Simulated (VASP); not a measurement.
# LaTiO3 (Imma) in VASP: single point with PBEsol

Aim: the single point of LaTiO3 with PBEsol.

Everything below comes from runs of VASP 6.6.1. Logs are shortened: lines on timing, memory, paths and dates and some standing lists are left out, and cuts for length are marked.

### Step 1. The cell of the first run

It takes space group Imma (No. 74, orthorhombic). The conventional cell has a = 5.524 Å, b = 7.812 Å, c = 5.524 Å, α = 90.00°, β = 90.00°, γ = 90.00°. Within 3.5 Å of La (site symmetry mm2) lie 12 O at 2.68 to 2.84 Å and 8 Ti at 3.38 Å. Within 2.6 Å of Ti (site symmetry 2/m) lie 6 O at 1.95 Å. O (site symmetry mm2) has 2 Ti at 1.95 Å and 4 La at 2.68 to 2.84 Å and 8 O at 2.76 Å within 2.9 Å. Within 2.6 Å of O (site symmetry 2) lie 2 Ti at 1.95 Å.

### Step 2. Single point, PBEsol (atoms displaced along a vibrational mode)

INCAR

```
PREC = Accurate
ENCUT = 520
EDIFF = 1E-6
ISMEAR = 1
SIGMA = 0.2
LREAL = F
LASPH = T
NELM = 80
ALGO = Normal
ISIF = 2
LWAVE = F
LCHARG = F
GGA = PS
NBANDS = 52
```

KPOINTS

```
regular mesh
0
Gamma
  10 10 10
```

POSCAR

```
LaTiO3
1.0
    3.9058191883      3.9058191883      0.0000000000
    3.9058191883      0.0000000000      3.9058191883
    3.9058191883      0.0000000000     -3.9058191883
La Ti O
2 2 6
Direct
    0.0000000000      0.0000000000      0.0000000000
    0.0000000000      0.5000000000      0.5000000000
    0.5000000000      0.2500000000      0.7500000000
    0.5000000000      0.7500000000      0.2500000000
    0.4855168558      0.0144831442      1.0144831442
    0.5144831442      0.4855168558      0.4855168558
    0.5000000000      0.5072415721     -0.0072415721
    0.5000000000     -0.0072415721      0.5072415721
    0.0000000000     -0.0072415721      0.5072415721
    0.0000000000      0.5072415721     -0.0072415721
```

Potentials or basis: VASP PAW PBE potentials, release 64 (La, Ti_sv, O).

Launch:

```sh
$ cat potpaw_PBE.64/La/POTCAR potpaw_PBE.64/Ti_sv/POTCAR potpaw_PBE.64/O/POTCAR > POTCAR
$ mpirun -np 1 vasp_std > vasp.out
```

OUTCAR:

```text
PREC = Accurate
   ENCUT = 520
   EDIFF = 1E-6
   ISMEAR = 1
   LREAL = F
   LASPH = T
   NELM = 80
   ISIF = 2
   GGA = PS

 ion  position               nearest neighbor table
   1  0.000  0.000  0.000-   6 2.68   7 2.72   8 2.72   9 2.72  10 2.72   5 2.76   5 2.76   9 2.80
                             7 2.80   8 2.80  10 2.80
   2  0.000  0.500  0.500-   5 2.68   9 2.72  10 2.72   7 2.72   8 2.72   6 2.76   6 2.76   8 2.80
                             9 2.80   7 2.80  10 2.80
   3  0.500  0.250  0.750-   7 1.95   8 1.95   9 1.95  10 1.95   5 1.95   6 1.95
   4  0.500  0.750  0.250-   7 1.95   8 1.95  10 1.95   9 1.95   5 1.95   6 1.95
   5  0.486  0.014  0.014-   3 1.95   4 1.95   2 2.68   1 2.76   1 2.76
   6  0.514  0.486  0.486-   3 1.95   4 1.95   1 2.68   2 2.76   2 2.76
   7  0.500  0.507  0.993-   3 1.95   4 1.95   2 2.72   1 2.72   2 2.80   1 2.80
   8  0.500  0.993  0.507-   3 1.95   4 1.95   2 2.72   1 2.72   2 2.80   1 2.80
   9  0.000  0.993  0.507-   4 1.95   3 1.95   1 2.72   2 2.72   1 2.80   2 2.80
  10  0.000  0.507  0.993-   3 1.95   4 1.95   1 2.72   2 2.72   1 2.80   2 2.80

  LATTYP: Found a face centered cubic cell.
 ALAT       =     7.8116383766

  Lattice vectors:

 A1 = (   3.9058191883,   3.9058191883,   0.0000000000)
 A2 = (   3.9058191883,   0.0000000000,  -3.9058191883)
 A3 = (   0.0000000000,   3.9058191883,  -3.9058191883)

Analysis of symmetry for initial positions (statically):
=====================================================================
 Subroutine PRICEL returns:
 Original cell was already a primitive cell.

 Routine SETGRP: Setting up the symmetry group for a
 face centered cubic supercell.

 Subroutine GETGRP returns: Found  8 space group operations
 (whereof  4 operations were pure point group operations)
 out of a pool of 48 trial point group operations.

The static configuration has the point symmetry C_2v.
 The point group associated with its full space group is D_2h.

Analysis of symmetry for dynamics (positions and initial velocities):
=====================================================================
 Subroutine PRICEL returns:
 Original cell was already a primitive cell.

 Routine SETGRP: Setting up the symmetry group for a
 face centered cubic supercell.

 Subroutine GETGRP returns: Found  8 space group operations
 (whereof  4 operations were pure point group operations)
 out of a pool of 48 trial point group operations.

The dynamic configuration has the point symmetry C_2v.
 The point group associated with its full space group is D_2h.

 Subroutine INISYM returns: Found  8 space group operations
 (whereof  4 operations are pure point group operations),
 and found     1 'primitive' translations

----------------------------------------------------------------------------------------

                                     Primitive cell

  volume of cell :     119.1699

  direct lattice vectors                    reciprocal lattice vectors
     3.905819188  3.905819188  0.000000000     0.000000000  0.256028237  0.000000000
     3.905819188  0.000000000  3.905819188     0.128014118 -0.128014118  0.128014118
     3.905819188  0.000000000 -3.905819188     0.128014118 -0.128014118 -0.128014118

  length of vectors
     5.523662468  5.523662468  5.523662468     0.256028237  0.221726957  0.221726957

  position of ions in fractional coordinates (direct lattice)
     0.000000000  0.000000000  0.000000000
     0.000000000  0.500000000  0.500000000
     0.500000000  0.250000000  0.750000000
     0.500000000  0.750000000  0.250000000
     0.485516856  0.014483144  0.014483144
     0.514483144  0.485516856  0.485516856
     0.500000000  0.507241572  0.992758428
     0.500000000  0.992758428  0.507241572
     0.000000000  0.992758428  0.507241572
     0.000000000  0.507241572  0.992758428

  ion indices of the primitive-cell ions
   primitive index   ion index
                 1           1
                 2           2
                 3           3
                 4           4
                 5           5
                 6           6
                 7           7
                 8           8
                 9           9
                10          10

----------------------------------------------------------------------------------------

 KPOINTS: regular mesh

Automatic generation of k-mesh.
 Grid dimensions read from file:
 generate k-points for:   10   10   10

 Generating k-lattice:

  Cartesian coordinates                     Fractional coordinates (reciprocal lattice)
     0.000000000  0.025602824  0.000000000     0.100000000  0.000000000  0.000000000
     0.012801412 -0.012801412  0.012801412     0.000000000  0.100000000  0.000000000
     0.012801412 -0.012801412 -0.012801412     0.000000000  0.000000000  0.100000000

  Length of vectors
     0.025602824  0.022172696  0.022172696

  Shift w.r.t. Gamma in fractional coordinates (k-lattice)
     0.000000000  0.000000000  0.000000000

 Subroutine IBZKPT returns following result:
 ===========================================

 Found    171 irreducible k-points:

 Following reciprocal coordinates:
            Coordinates               Weight
  0.000000  0.000000  0.000000      1.000000
  0.100000  0.000000  0.000000      4.000000
  0.000000 -0.100000  0.100000      2.000000
  0.200000  0.000000  0.000000      4.000000
  0.000000 -0.200000  0.200000      2.000000
  0.300000  0.000000  0.000000      4.000000
[... 16 lines left out ...]
  0.300000  0.300000  0.400000      8.000000
  0.000000 -0.400000  0.300000      4.000000
 [... further k-points ...]
   k-points           NKPTS =    171   k-points in BZ     NKDIM =    171   number of bands    NBANDS=     52
   number of dos      NEDOS =    301   number of ions     NIONS =     10
   total plane-waves  NPLWV =  74088
   dimension x,y,z NGX =    42 NGY =   42 NGZ =   42
   dimension x,y,z NGXF=    84 NGYF=   84 NGZF=   84
   ions per type =               2   2   6
   NGX,Y,Z   is equivalent  to a cutoff of  12.64, 12.64, 12.64 a.u.
   NGXF,Y,Z  is equivalent  to a cutoff of  25.28, 25.28, 25.28 a.u.
 SYSTEM =  unknown system
   PREC   = accura    normal or accurate (medium, high low for compatibility)
   ISTART =      0    job   : 0-new  1-cont  2-samecut
   ICHARG =      2    charge: 1-file 2-atom 10-const
   ISPIN  =      1    spin polarized calculation?
   LNONCOLLINEAR =      F non collinear calculations
   LSORBIT =      F    spin-orbit coupling
   LASPH  =      T    aspherical Exc in radial PAW
   ENCUT  =  520.0 eV  38.22 Ry    6.18 a.u.  10.27 10.27 10.27*2*pi/ulx,y,z
   NELM   =     80;   NELMIN=  2; NELMDL= -5     # of ELM steps
   EDIFF  = 0.1E-05   stopping-criterion for ELM
   LREAL  =      F    real-space projection
   EDIFFG = 0.1E-04   stopping-criterion for IOM
   NSW    =      0    number of steps for IOM
   IBRION =     -1    ionic relax: 0-MD 1-quasi-New 2-CG
   NFREE  =      0    steps in history (QN), initial steepest desc. (CG)
   ISIF   =      2    stress and relaxation
   ISYM   =      2    0-nonsym 1-usesym 2-fastsym
   POTIM  = 0.5000    time-step for ionic-motion
   TEBEG  =    0.0;   TEEND  =   0.0 temperature during run
   PSTRESS=    0.0 pullay stress
   NELECT =      82.0000    total number of electrons
   NUPDOWN=      -1.0000    fix difference up-down
   EMIN   =  10.00;   EMAX   =-10.00  energy-range for DOS
   EFERMI =   0.00;   METHOD = LEGACY
   ISMEAR =     1;   SIGMA  =   0.20  broadening in eV -4-tet -1-fermi 0-gaus
   EFERMI_NEDOS =   21; number of points for ismear=-14 and -15
   IALGO  =     38    algorithm
   IMIX   =      4    mixing-type and parameters
     AMIX     =   0.40;   BMIX     =  1.00
     AMIX_MAG =   1.60;   BMIX_MAG =  1.00
  volume/ion in A,a.u.               =      11.92        80.42
  Fermi-wavevector in a.u.,A,eV,Ry     =   1.445298  2.731217 28.421012  2.088885
  Thomas-Fermi vector in A             =   2.563495
   LORBIT       =      0    0 simple, 1 ext, 2 COOP (PROOUT), +10 PAW based schemes
   GGA     = PS    functional components
   LHFCALC =     F    Hartree Fock is set to
   AEXX    =    0.0000 exact exchange contribution
   IVDW    =     0    specifies the selected vdW correction
   LEPSILON=     F    determine dielectric tensor
   LRPA    =     F    only Hartree local field effects (RPA)
 non-spin polarized calculation
 Methfessel and Paxton  Order N= 1 SIGMA  =   0.20
  energy-cutoff  :      520.00
  volume of cell :      119.17
 maximum number of plane-waves:      3250
 NGX is ok and might be reduce to    42
   NGX = 21   NGY = 21   NGZ = 21

 number of electron      82.0000004 magnetization

 Free energy of the ion-electron system (eV)
  ---------------------------------------------------
  ext. energy  EPLUGINS =         0.00000000
  ---------------------------------------------------
  free energy    TOTEN  =       -91.53438110 eV

  energy without entropy =      -91.53429023  energy(sigma->0) =      -91.53435081

 E-fermi :  10.8825     XC(G=0): -12.0222

 val. band max:       10.8810310356   @ k =   0.5000   0.3000   0.0000
 cond. band min:      10.8842689326   @ k =   0.0000  -0.1000  -0.3000
 fundamental gap:      0.0032378970
 Fermi energy:        10.8825108944

 k-point     1 :       0.0000    0.0000    0.0000
  band No.  band energies     occupation
      1     -47.0362      2.00000
      2     -47.0305      2.00000
      3     -23.5907      2.00000
      4     -23.5901      2.00000
      5     -23.5897      2.00000
      6     -23.5023      2.00000
[... 44 lines left out ...]
     51      12.2580     -0.00000
     52      12.2640     -0.00000

 k-point     2 :       0.1000    0.0000    0.0000
  band No.  band energies     occupation
      1     -47.0361      2.00000
      2     -47.0307      2.00000
      3     -23.5908      2.00000
      4     -23.5907      2.00000
      5     -23.5812      2.00000
      6     -23.5189      2.00000
[... 1202 lines left out ...]
 k-point    24 :       0.0000   -0.4000    0.3000
  band No.  band energies     occupation
      1     -47.0346      2.00000
      2     -47.0321      2.00000
      3     -23.6239      2.00000
      4     -23.5951      2.00000
      5     -23.5921      2.00000
      6     -23.5145      2.00000
[... 44 lines left out ...]
     51      12.1693     -0.00000
     52      12.1894     -0.00000

 [... further k-points ...]

------------------------ aborting loop because EDIFF is reached ----------------------------------------

  FORCE on cell =-STRESS in cart. coord.  units (eV):
  Direction    XX          YY          ZZ          XY          YZ          ZX
  --------------------------------------------------------------------------------------
  -------------------------------------------------------------------------------------
  Total        0.1600511      0.1600511      0.0181332     -0.0162776      0.0000000      0.0000000
  in kB        2.1518051      2.1518051      0.2437913     -0.2188445      0.0000000      0.0000000
  external PRESSURE =       1.5158005 kB  Pullay stress =       0.0000000 kB

 VOLUME and BASIS-vectors are now :
 -----------------------------------------------------------------------------
  energy-cutoff  :      520.00
  volume of cell :      119.17
      direct lattice vectors                 reciprocal lattice vectors
     3.905819188  3.905819188  0.000000000     0.000000000  0.256028237  0.000000000
     3.905819188  0.000000000  3.905819188     0.128014118 -0.128014118  0.128014118
     3.905819188  0.000000000 -3.905819188     0.128014118 -0.128014118 -0.128014118

 POSITION                                       TOTAL-FORCE (eV/Angst)
 -----------------------------------------------------------------------------------
      0.00000      0.00000      0.00000        -0.002351      0.002351      0.000000
      3.90582      0.00000      0.00000         0.002351     -0.002351      0.000000
      5.85873      1.95291     -1.95291        -0.000000      0.000000      0.000000
      5.85873      1.95291      1.95291        -0.000000      0.000000      0.000000
      2.00948      1.89634      0.00000         0.070909     -0.070909      0.000000
      5.80216      2.00948      0.00000        -0.070909      0.070909      0.000000
      7.81164      1.95291     -1.89634        -0.000000      0.000000      0.072326
      7.81164      1.95291      1.89634        -0.000000      0.000000     -0.072326
      5.85873      0.00000      1.89634        -0.000000      0.000000     -0.072326
      5.85873      0.00000     -1.89634        -0.000000      0.000000      0.072326
 -----------------------------------------------------------------------------------
    total drift:                                0.000000      0.000000     -0.000000

  FREE ENERGIE OF THE ION-ELECTRON SYSTEM (eV)
  ---------------------------------------------------
  free  energy   TOTEN  =       -91.5343810988 eV

  energy  without entropy=      -91.5342902258  energy(sigma->0) =      -91.53435081
```

Run time: 16 min. Hardware: 1 thread of Intel Xeon 6975P-C (Granite Rapids), shared host; peak memory 0.93 GiB.

What came out:

```
Free energy            : -91.5344 eV
Pressure               : 0.2 GPa
Largest force          : 0.100 eV/Å
Band gap on the k mesh : zero (bands 41 and 42 overlap by 1.26 eV)
```

Forces in eV/Å, atoms in the order of the input:
```
La  -0.002  0.002  0.000
La   0.002 -0.002  0.000
Ti   0.000  0.000  0.000
Ti   0.000  0.000  0.000
O    0.071 -0.071  0.000
O   -0.071  0.071  0.000
O    0.000  0.000  0.072
O    0.000  0.000 -0.072
O    0.000  0.000 -0.072
O    0.000  0.000  0.072
```

Caveat: the cell differs from its parent crystal (atoms displaced along a vibrational mode); the PAW data sets were made with another functional, which shifts forces and pressure a little; spin-orbit coupling is left out, which moves the levels of the heavy elements; semilocal functionals often make such compounds metallic where correlation or magnetic order opens a gap, which also shifts bond lengths.
